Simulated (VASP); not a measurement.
# Shielding tensors and field gradients of CaCl2, part 2 of 3

What are the shielding tensors of CaCl2? The cell is of the rutile type, one of the forms listed for this formula. The start is a computed cell from the Materials Project.

VASP 6.6.1, plane waves and PAW; the level of theory is named at each step.

So far. Step 2 (Ground state): The cell has a gap of 5.06 eV on this mesh and a pressure of -2.7 GPa, which holds the misfit of the given cell and coordinates with this functional, and any error of cutoff, mesh and data sets. Forces of up to 0.074 eV/Å remain in these settings, with PBE data sets under LDA.

### 3. Shielding tensors

This step: chemical shifts by linear response (GIPAW), LDA; plane waves and PAW (Ca_sv, Cl) (VASP 6.6.1).

LCHIMAG computes the induced currents by linear response. It needs tightly converged orbitals and a cutoff well above the default; LEFG adds the field gradients at no cost.

Contents of INCAR:

```
SYSTEM = CaCl2
PREC = Accurate
ENCUT = 380
EDIFF = 1E-09
NELM = 100
ISMEAR = 0
SIGMA = 0.01
LREAL = .FALSE.
ALGO = Normal
GGA = CA
NBANDS = 30
LWAVE = .FALSE.
LCHARG = .FALSE.
KPAR = 2
LCHIMAG = .TRUE.
LEFG = .TRUE.
DQ = 0.001
ICHIBARE = 1
LNMR_SYM_RED = .TRUE.
```

Contents of POSCAR:

```
CaCl2
1.0
    6.4052384500      0.0000000000      0.0000000000
    0.0000000000      6.4052384500      0.0000000000
    0.0000000000      0.0000000000      4.1843254500
Ca Cl
2 4
Direct
    0.0000000000      0.0000000000      0.0000000000
    0.5000000000      0.5000000000      0.5000000000
    0.1967961300      0.8032038700      0.5000000000
    0.3032038700      0.3032038700      0.0000000000
    0.8032038700      0.1967961300      0.5000000000
    0.6967961300      0.6967961300      0.0000000000
```

Contents of KPOINTS:

```
Automatic mesh
0
Gamma
4 4 6
0 0 0
```

PAW data sets: Ca_sv and Cl (LDA family, release 64).

Launch:

```console
mpirun -np 2 vasp_std
```

Log:

```text
[banner, memory and clock lines left out]
running    2 mpi-ranks, on    1 nodes
 distrk:  each k-point on    1 cores,    2 groups
 distr:  one band on    1 cores,    1 groups

 POSCAR found type information on POSCAR CaCl
 POSCAR found :  2 types and       6 ions
 LDA part: xc-table for (Slater(with rela. corr.)+CA(PZ))
 , standard interpolation
 POSCAR, INCAR and KPOINTS ok, starting setup
 FFT: planning ... GRIDC
 FFT: planning ... GRID_SOFT
 FFT: planning ... GRID
 WAVECAR not read
 entering main loop
       N       E                     dE             d eps       ncg     rms          rms(c)
DAV:   1     0.379368007889E+03    0.37937E+03   -0.19263E+04  1472   0.115E+03
DAV:   2     0.108172726617E+01   -0.37829E+03   -0.36887E+03  1970   0.316E+02
DAV:   3    -0.272824906862E+02   -0.28364E+02   -0.28267E+02  2120   0.842E+01
DAV:   4    -0.283960616664E+02   -0.11136E+01   -0.11123E+01  2336   0.159E+01
DAV:   5    -0.284408411094E+02   -0.44779E-01   -0.44773E-01  2154   0.213E+00    0.668E+00
DAV:   6    -0.279678931190E+02    0.47295E+00   -0.12146E+00  1760   0.415E+00    0.444E+00
DAV:   7    -0.279134436844E+02    0.54449E-01   -0.32907E-01  2032   0.246E+00    0.170E+00
DAV:   8    -0.279119782644E+02    0.14654E-02   -0.37689E-02  1944   0.112E+00    0.188E-01
DAV:   9    -0.279122995321E+02   -0.32127E-03   -0.33948E-03  2464   0.283E-01    0.929E-02
DAV:  10    -0.279125062760E+02   -0.20674E-03   -0.34548E-04  1976   0.856E-02    0.210E-02
DAV:  11    -0.279125296435E+02   -0.23368E-04   -0.36384E-05  1962   0.345E-02    0.892E-03
DAV:  12    -0.279125298800E+02   -0.23642E-06   -0.39386E-06  2024   0.124E-02    0.310E-03
DAV:  13    -0.279125300386E+02   -0.15864E-06   -0.44311E-07  2322   0.333E-03    0.114E-03
DAV:  14    -0.279125300629E+02   -0.24335E-07   -0.39312E-08  1936   0.120E-03    0.412E-04
DAV:  15    -0.279125300694E+02   -0.64861E-08   -0.87630E-09  2018   0.519E-04    0.185E-04
DAV:  16    -0.279125300693E+02    0.11187E-09   -0.56231E-10  1152   0.151E-04
ion   1
     0.0000000     0.0080311     0.0000000    -0.0838405     0.0000000    -0.0000000
     0.0000398     0.0080311     0.0000000    -0.0838405     0.0000000    -0.0000000
     0.0000548     0.0080311     0.0000000    -0.0838405     0.0000000    -0.0000000
     0.0000754     0.0080311     0.0000000    -0.0838405     0.0000000    -0.0000000
     0.0001039     0.0080311     0.0000000    -0.0838405     0.0000000    -0.0000000

     0.0000000     3.1347350     0.0000000     6.1326204     0.0000000    -0.0000000
     0.0000398     3.1347181     0.0000000     6.1325873     0.0000000    -0.0000000
     0.0000548     3.1347083     0.0000000     6.1325681     0.0000000    -0.0000000
     0.0000754     3.1346921     0.0000000     6.1325364     0.0000000    -0.0000000
     0.0001039     3.1346658     0.0000000     6.1324849     0.0000000    -0.0000000

ion   2
     0.0000000    -0.0080311     0.0000000    -0.0838405     0.0000000    -0.0000000
     0.0000398    -0.0080311     0.0000000    -0.0838405     0.0000000    -0.0000000
     0.0000548    -0.0080311     0.0000000    -0.0838405     0.0000000    -0.0000000
     0.0000754    -0.0080311     0.0000000    -0.0838405     0.0000000    -0.0000000
     0.0001039    -0.0080311     0.0000000    -0.0838405     0.0000000    -0.0000000

     0.0000000    -3.1347350     0.0000000     6.1326204     0.0000000    -0.0000000
     0.0000398    -3.1347181     0.0000000     6.1325873     0.0000000    -0.0000000
     0.0000548    -3.1347083     0.0000000     6.1325681     0.0000000    -0.0000000
     0.0000754    -3.1346921     0.0000000     6.1325364     0.0000000    -0.0000000
     0.0001039    -3.1346658     0.0000000     6.1324849     0.0000000    -0.0000000

ion   3
     0.0000000     2.0316454    -0.0000000    -0.6370515    -0.0000000     0.0000000
     0.0000382     2.0316454    -0.0000000    -0.6370515    -0.0000000     0.0000000
     0.0000526     2.0316454    -0.0000000    -0.6370515    -0.0000000     0.0000000
     0.0000724     2.0316454    -0.0000000    -0.6370515    -0.0000000     0.0000000
     0.0000997     2.0316453    -0.0000000    -0.6370515    -0.0000000     0.0000000

     0.0000000    40.9766784    -0.0000000   -11.5008022    -0.0000000     0.0000000
     0.0000382    40.9765290    -0.0000000   -11.5007606    -0.0000000     0.0000000
     0.0000526    40.9764386    -0.0000000   -11.5007355    -0.0000000     0.0000000
     0.0000724    40.9762887    -0.0000000   -11.5006938    -0.0000000     0.0000000
     0.0000997    40.9760417    -0.0000000   -11.5006250    -0.0000000     0.0000000

ion   4
     0.0000000    -2.0316454    -0.0000000    -0.6370515    -0.0000000    -0.0000000
     0.0000382    -2.0316454    -0.0000000    -0.6370515    -0.0000000    -0.0000000
     0.0000526    -2.0316454    -0.0000000    -0.6370515    -0.0000000    -0.0000000
     0.0000724    -2.0316454    -0.0000000    -0.6370515    -0.0000000    -0.0000000
     0.0000997    -2.0316453    -0.0000000    -0.6370515    -0.0000000    -0.0000000

     0.0000000   -40.9766784    -0.0000000   -11.5008022    -0.0000000    -0.0000000
     0.0000382   -40.9765290    -0.0000000   -11.5007606    -0.0000000    -0.0000000
     0.0000526   -40.9764386    -0.0000000   -11.5007355    -0.0000000    -0.0000000
     0.0000724   -40.9762887    -0.0000000   -11.5006938    -0.0000000    -0.0000000
     0.0000997   -40.9760417    -0.0000000   -11.5006250    -0.0000000    -0.0000000

ion   5
     0.0000000     2.0316454    -0.0000000    -0.6370515    -0.0000000    -0.0000000
     0.0000382     2.0316454    -0.0000000    -0.6370515    -0.0000000    -0.0000000
     0.0000526     2.0316454    -0.0000000    -0.6370515    -0.0000000    -0.0000000
     0.0000724     2.0316454    -0.0000000    -0.6370515    -0.0000000    -0.0000000
     0.0000997     2.0316453    -0.0000000    -0.6370515    -0.0000000    -0.0000000

     0.0000000    40.9766784    -0.0000000   -11.5008022    -0.0000000    -0.0000000
     0.0000382    40.9765290    -0.0000000   -11.5007606    -0.0000000    -0.0000000
     0.0000526    40.9764386    -0.0000000   -11.5007355    -0.0000000    -0.0000000
     0.0000724    40.9762887    -0.0000000   -11.5006938    -0.0000000    -0.0000000
     0.0000997    40.9760417    -0.0000000   -11.5006250    -0.0000000    -0.0000000

ion   6
     0.0000000    -2.0316454    -0.0000000    -0.6370515    -0.0000000    -0.0000000
     0.0000382    -2.0316454    -0.0000000    -0.6370515    -0.0000000    -0.0000000
     0.0000526    -2.0316454    -0.0000000    -0.6370515    -0.0000000    -0.0000000
     0.0000724    -2.0316454    -0.0000000    -0.6370515    -0.0000000    -0.0000000
[...]
RMM:   3    -0.163409224837E+03   -0.53234E+00   -0.15534E+00  2795   0.406E+00
RMM:   4    -0.163453182485E+03   -0.43958E-01   -0.14256E-01  2817   0.102E+00
RMM:   5    -0.163455378882E+03   -0.21964E-02   -0.62691E-03  2825   0.217E-01
RMM:   6    -0.163455541677E+03   -0.16280E-03   -0.50797E-04  2928   0.541E-02
RMM:   7    -0.163455552660E+03   -0.10983E-04   -0.39170E-05  2877   0.129E-02
RMM:   8    -0.163455553543E+03   -0.88270E-06   -0.27115E-06  2887   0.345E-03
RMM:   9    -0.163455553611E+03   -0.68684E-07   -0.25643E-07  2463   0.931E-04
RMM:  10    -0.163455553617E+03   -0.58880E-08   -0.17807E-08  1814   0.267E-04
RMM:  11    -0.163455553618E+03   -0.42155E-09   -0.14665E-09  1268   0.983E-05
BDIR= 3  IDIR= 1  IQ=  0
DAV:   1    -0.110263605219E+04   -0.11026E+04   -0.13431E-10  1134   0.742E-05
DAV:   2    -0.110263605219E+04    0.12051E-09   -0.40516E-11  1134   0.360E-05
       N       E                     dE             d eps       ncg     rms
RMM:   1    -0.156545530347E+03   -0.15655E+03   -0.35795E+02  1988   0.105E+02
RMM:   2    -0.162862040691E+03   -0.63165E+01   -0.18314E+01  2602   0.152E+01
RMM:   3    -0.163393443354E+03   -0.53140E+00   -0.15509E+00  2793   0.406E+00
RMM:   4    -0.163437300211E+03   -0.43857E-01   -0.14230E-01  2798   0.102E+00
RMM:   5    -0.163439491010E+03   -0.21908E-02   -0.62427E-03  2777   0.217E-01
RMM:   6    -0.163439652584E+03   -0.16157E-03   -0.50349E-04  2869   0.539E-02
RMM:   7    -0.163439663619E+03   -0.11035E-04   -0.38967E-05  2796   0.129E-02
RMM:   8    -0.163439664504E+03   -0.88481E-06   -0.27244E-06  2771   0.345E-03
RMM:   9    -0.163439664572E+03   -0.68251E-07   -0.25495E-07  2338   0.927E-04
RMM:  10    -0.163439664578E+03   -0.58125E-08   -0.17502E-08  1749   0.267E-04
RMM:  11    -0.163439664579E+03   -0.42820E-09   -0.14761E-09  1230   0.989E-05
BDIR= 3  IDIR= 1  IQ=  1
DAV:   1    -0.110263649537E+04   -0.11026E+04   -0.46640E-02  1608   0.117E+00
DAV:   2    -0.110263682207E+04   -0.32669E-03   -0.32669E-03  1922   0.312E-01
DAV:   3    -0.110263683543E+04   -0.13359E-04   -0.13359E-04  2392   0.497E-02
DAV:   4    -0.110263683564E+04   -0.21855E-06   -0.21860E-06  2088   0.568E-03
DAV:   5    -0.110263683565E+04   -0.47523E-08   -0.47626E-08  2050   0.775E-04
DAV:   6    -0.110263683565E+04   -0.22851E-09   -0.19073E-09  1296   0.154E-04
       N       E                     dE             d eps       ncg     rms
RMM:   1    -0.156534758350E+03   -0.15653E+03   -0.35791E+02  1988   0.105E+02
RMM:   2    -0.162845589278E+03   -0.63108E+01   -0.18291E+01  2601   0.152E+01
RMM:   3    -0.163376283314E+03   -0.53069E+00   -0.15502E+00  2794   0.406E+00
RMM:   4    -0.163419913261E+03   -0.43630E-01   -0.14161E-01  2819   0.102E+00
RMM:   5    -0.163422073301E+03   -0.21600E-02   -0.61936E-03  2826   0.217E-01
RMM:   6    -0.163422232528E+03   -0.15923E-03   -0.50180E-04  2929   0.538E-02
RMM:   7    -0.163422243434E+03   -0.10905E-04   -0.38689E-05  2873   0.129E-02
RMM:   8    -0.163422244321E+03   -0.88696E-06   -0.27703E-06  2898   0.349E-03
RMM:   9    -0.163422244390E+03   -0.69429E-07   -0.25940E-07  2460   0.940E-04
RMM:  10    -0.163422244396E+03   -0.59498E-08   -0.18082E-08  1818   0.270E-04
RMM:  11    -0.163422244396E+03   -0.42385E-09   -0.14560E-09  1274   0.984E-05
BDIR= 3  IDIR= 2  IQ= -1
DAV:   1    -0.110263836755E+04   -0.11026E+04   -0.46481E-02  1608   0.117E+00
DAV:   2    -0.110263870160E+04   -0.33406E-03   -0.33406E-03  1926   0.313E-01
DAV:   3    -0.110263871909E+04   -0.17492E-04   -0.17492E-04  2358   0.543E-02
DAV:   4    -0.110263871936E+04   -0.26699E-06   -0.26691E-06  2072   0.624E-03
DAV:   5    -0.110263871937E+04   -0.89913E-08   -0.90543E-08  1968   0.925E-04
DAV:   6    -0.110263871937E+04   -0.38426E-09   -0.39286E-09  1328   0.171E-04
       N       E                     dE             d eps       ncg     rms
RMM:   1    -0.157212858285E+03   -0.15721E+03   -0.36142E+02  1996   0.105E+02
RMM:   2    -0.163592334100E+03   -0.63795E+01   -0.18934E+01  2645   0.153E+01
RMM:   3    -0.164095603217E+03   -0.50327E+00   -0.15125E+00  2826   0.399E+00
RMM:   4    -0.164136113990E+03   -0.40511E-01   -0.12897E-01  2791   0.983E-01
RMM:   5    -0.164138347956E+03   -0.22340E-02   -0.67726E-03  2838   0.219E-01
RMM:   6    -0.164138519130E+03   -0.17117E-03   -0.51669E-04  2896   0.543E-02
RMM:   7    -0.164138530132E+03   -0.11002E-04   -0.39110E-05  2880   0.132E-02
RMM:   8    -0.164138531040E+03   -0.90814E-06   -0.28308E-06  2835   0.343E-03
RMM:   9    -0.164138531114E+03   -0.73579E-07   -0.28320E-07  2446   0.945E-04
RMM:  10    -0.164138531120E+03   -0.61819E-08   -0.17353E-08  1784   0.265E-04
RMM:  11    -0.164138531120E+03   -0.46754E-09   -0.16942E-09  1269   0.101E-04
BDIR= 3  IDIR= 2  IQ=  0
DAV:   1    -0.110263605219E+04   -0.11026E+04   -0.13574E-10  1134   0.742E-05
DAV:   2    -0.110263605219E+04    0.73669E-10   -0.50305E-11  1134   0.360E-05
       N       E                     dE             d eps       ncg     rms
RMM:   1    -0.157225226376E+03   -0.15723E+03   -0.36151E+02  1996   0.105E+02
RMM:   2    -0.163608247022E+03   -0.63830E+01   -0.18951E+01  2646   0.153E+01
RMM:   3    -0.164111782356E+03   -0.50354E+00   -0.15132E+00  2826   0.398E+00
RMM:   4    -0.164152107516E+03   -0.40325E-01   -0.12763E-01  2775   0.977E-01
RMM:   5    -0.164154332329E+03   -0.22248E-02   -0.67762E-03  2796   0.218E-01
RMM:   6    -0.164154503385E+03   -0.17106E-03   -0.51565E-04  2848   0.540E-02
RMM:   7    -0.164154514342E+03   -0.10957E-04   -0.38958E-05  2803   0.131E-02
RMM:   8    -0.164154515245E+03   -0.90268E-06   -0.28119E-06  2734   0.340E-03
RMM:   9    -0.164154515318E+03   -0.73123E-07   -0.28095E-07  2317   0.936E-04
RMM:  10    -0.164154515324E+03   -0.61090E-08   -0.16977E-08  1710   0.264E-04
RMM:  11    -0.164154515325E+03   -0.47515E-09   -0.16922E-09  1226   0.102E-04
BDIR= 3  IDIR= 2  IQ=  1
DAV:   1    -0.110263300466E+04   -0.11026E+04   -0.46489E-02  1608   0.117E+00
DAV:   2    -0.110263333878E+04   -0.33413E-03   -0.33413E-03  1926   0.313E-01
DAV:   3    -0.110263335631E+04   -0.17528E-04   -0.17528E-04  2378   0.543E-02
DAV:   4    -0.110263335657E+04   -0.25980E-06   -0.25985E-06  2086   0.603E-03
DAV:   5    -0.110263335658E+04   -0.70404E-08   -0.69769E-08  1958   0.828E-04
DAV:   6    -0.110263335658E+04   -0.36584E-09   -0.31310E-09  1308   0.159E-04
       N       E                     dE             d eps       ncg     rms
RMM:   1    -0.157237073599E+03   -0.15724E+03   -0.36160E+02  1996   0.105E+02
RMM:   2    -0.163622144068E+03   -0.63851E+01   -0.18962E+01  2646   0.153E+01
RMM:   3    -0.164126158407E+03   -0.50401E+00   -0.15148E+00  2826   0.399E+00
RMM:   4    -0.164166530447E+03   -0.40372E-01   -0.12783E-01  2791   0.977E-01
RMM:   5    -0.164168749424E+03   -0.22190E-02   -0.67648E-03  2839   0.218E-01
RMM:   6    -0.164168919954E+03   -0.17053E-03   -0.51833E-04  2897   0.542E-02
RMM:   7    -0.164168930964E+03   -0.11010E-04   -0.39183E-05  2880   0.132E-02
RMM:   8    -0.164168931872E+03   -0.90810E-06   -0.28443E-06  2843   0.344E-03
RMM:   9    -0.164168931946E+03   -0.73924E-07   -0.28522E-07  2448   0.947E-04
RMM:  10    -0.164168931953E+03   -0.62155E-08   -0.17601E-08  1784   0.267E-04
RMM:  11    -0.164168931953E+03   -0.46813E-09   -0.16811E-09  1269   0.101E-04
       N       E                     dE             d eps       ncg     rms
RLQ:   1    -0.216583035626E+01   -0.21658E+01   -0.35797E+01  2004   0.290E+01
RLQ:   2    -0.220850438330E+01   -0.42674E-01   -0.99135E-02  2413   0.121E+00
RLQ:   3    -0.221126564146E+01   -0.27613E-02   -0.33914E-03  2480   0.192E-01
RLQ:   4    -0.221137188868E+01   -0.10625E-03   -0.28428E-04  2537   0.471E-02
RLQ:   5    -0.221138004107E+01   -0.81524E-05   -0.19646E-05  2482   0.108E-02
RLQ:   6    -0.221138054887E+01   -0.50781E-06   -0.14727E-06  2387   0.272E-03
RLQ:   7    -0.221138058290E+01   -0.34026E-07   -0.10307E-07  2064   0.676E-04
RLQ:   8    -0.221138058535E+01   -0.24501E-08   -0.78515E-09  1570   0.193E-04
RLQ:   9    -0.221138058552E+01   -0.16839E-09   -0.47703E-10  1041   0.778E-05
```

Wall time 24 min (2 MPI ranks of AMD EPYC 7R43, shared host); peak memory 0.88 GiB; 46 min of CPU time.

(Continued in part 3 of 3.)

[Lines on the potential files, build, host, timing and source positions are cut from VASP's logs without a mark.]

[Logs are printed without paths, hosts, clocks, repeated set-up lines and the standing remarks that a program may print on its own settings, such as how far it seeks lower states.]

[Hosts, paths, dates, database ids (printed as entryN), source tags and the programs' standing remarks are cut or masked in the printed files.]
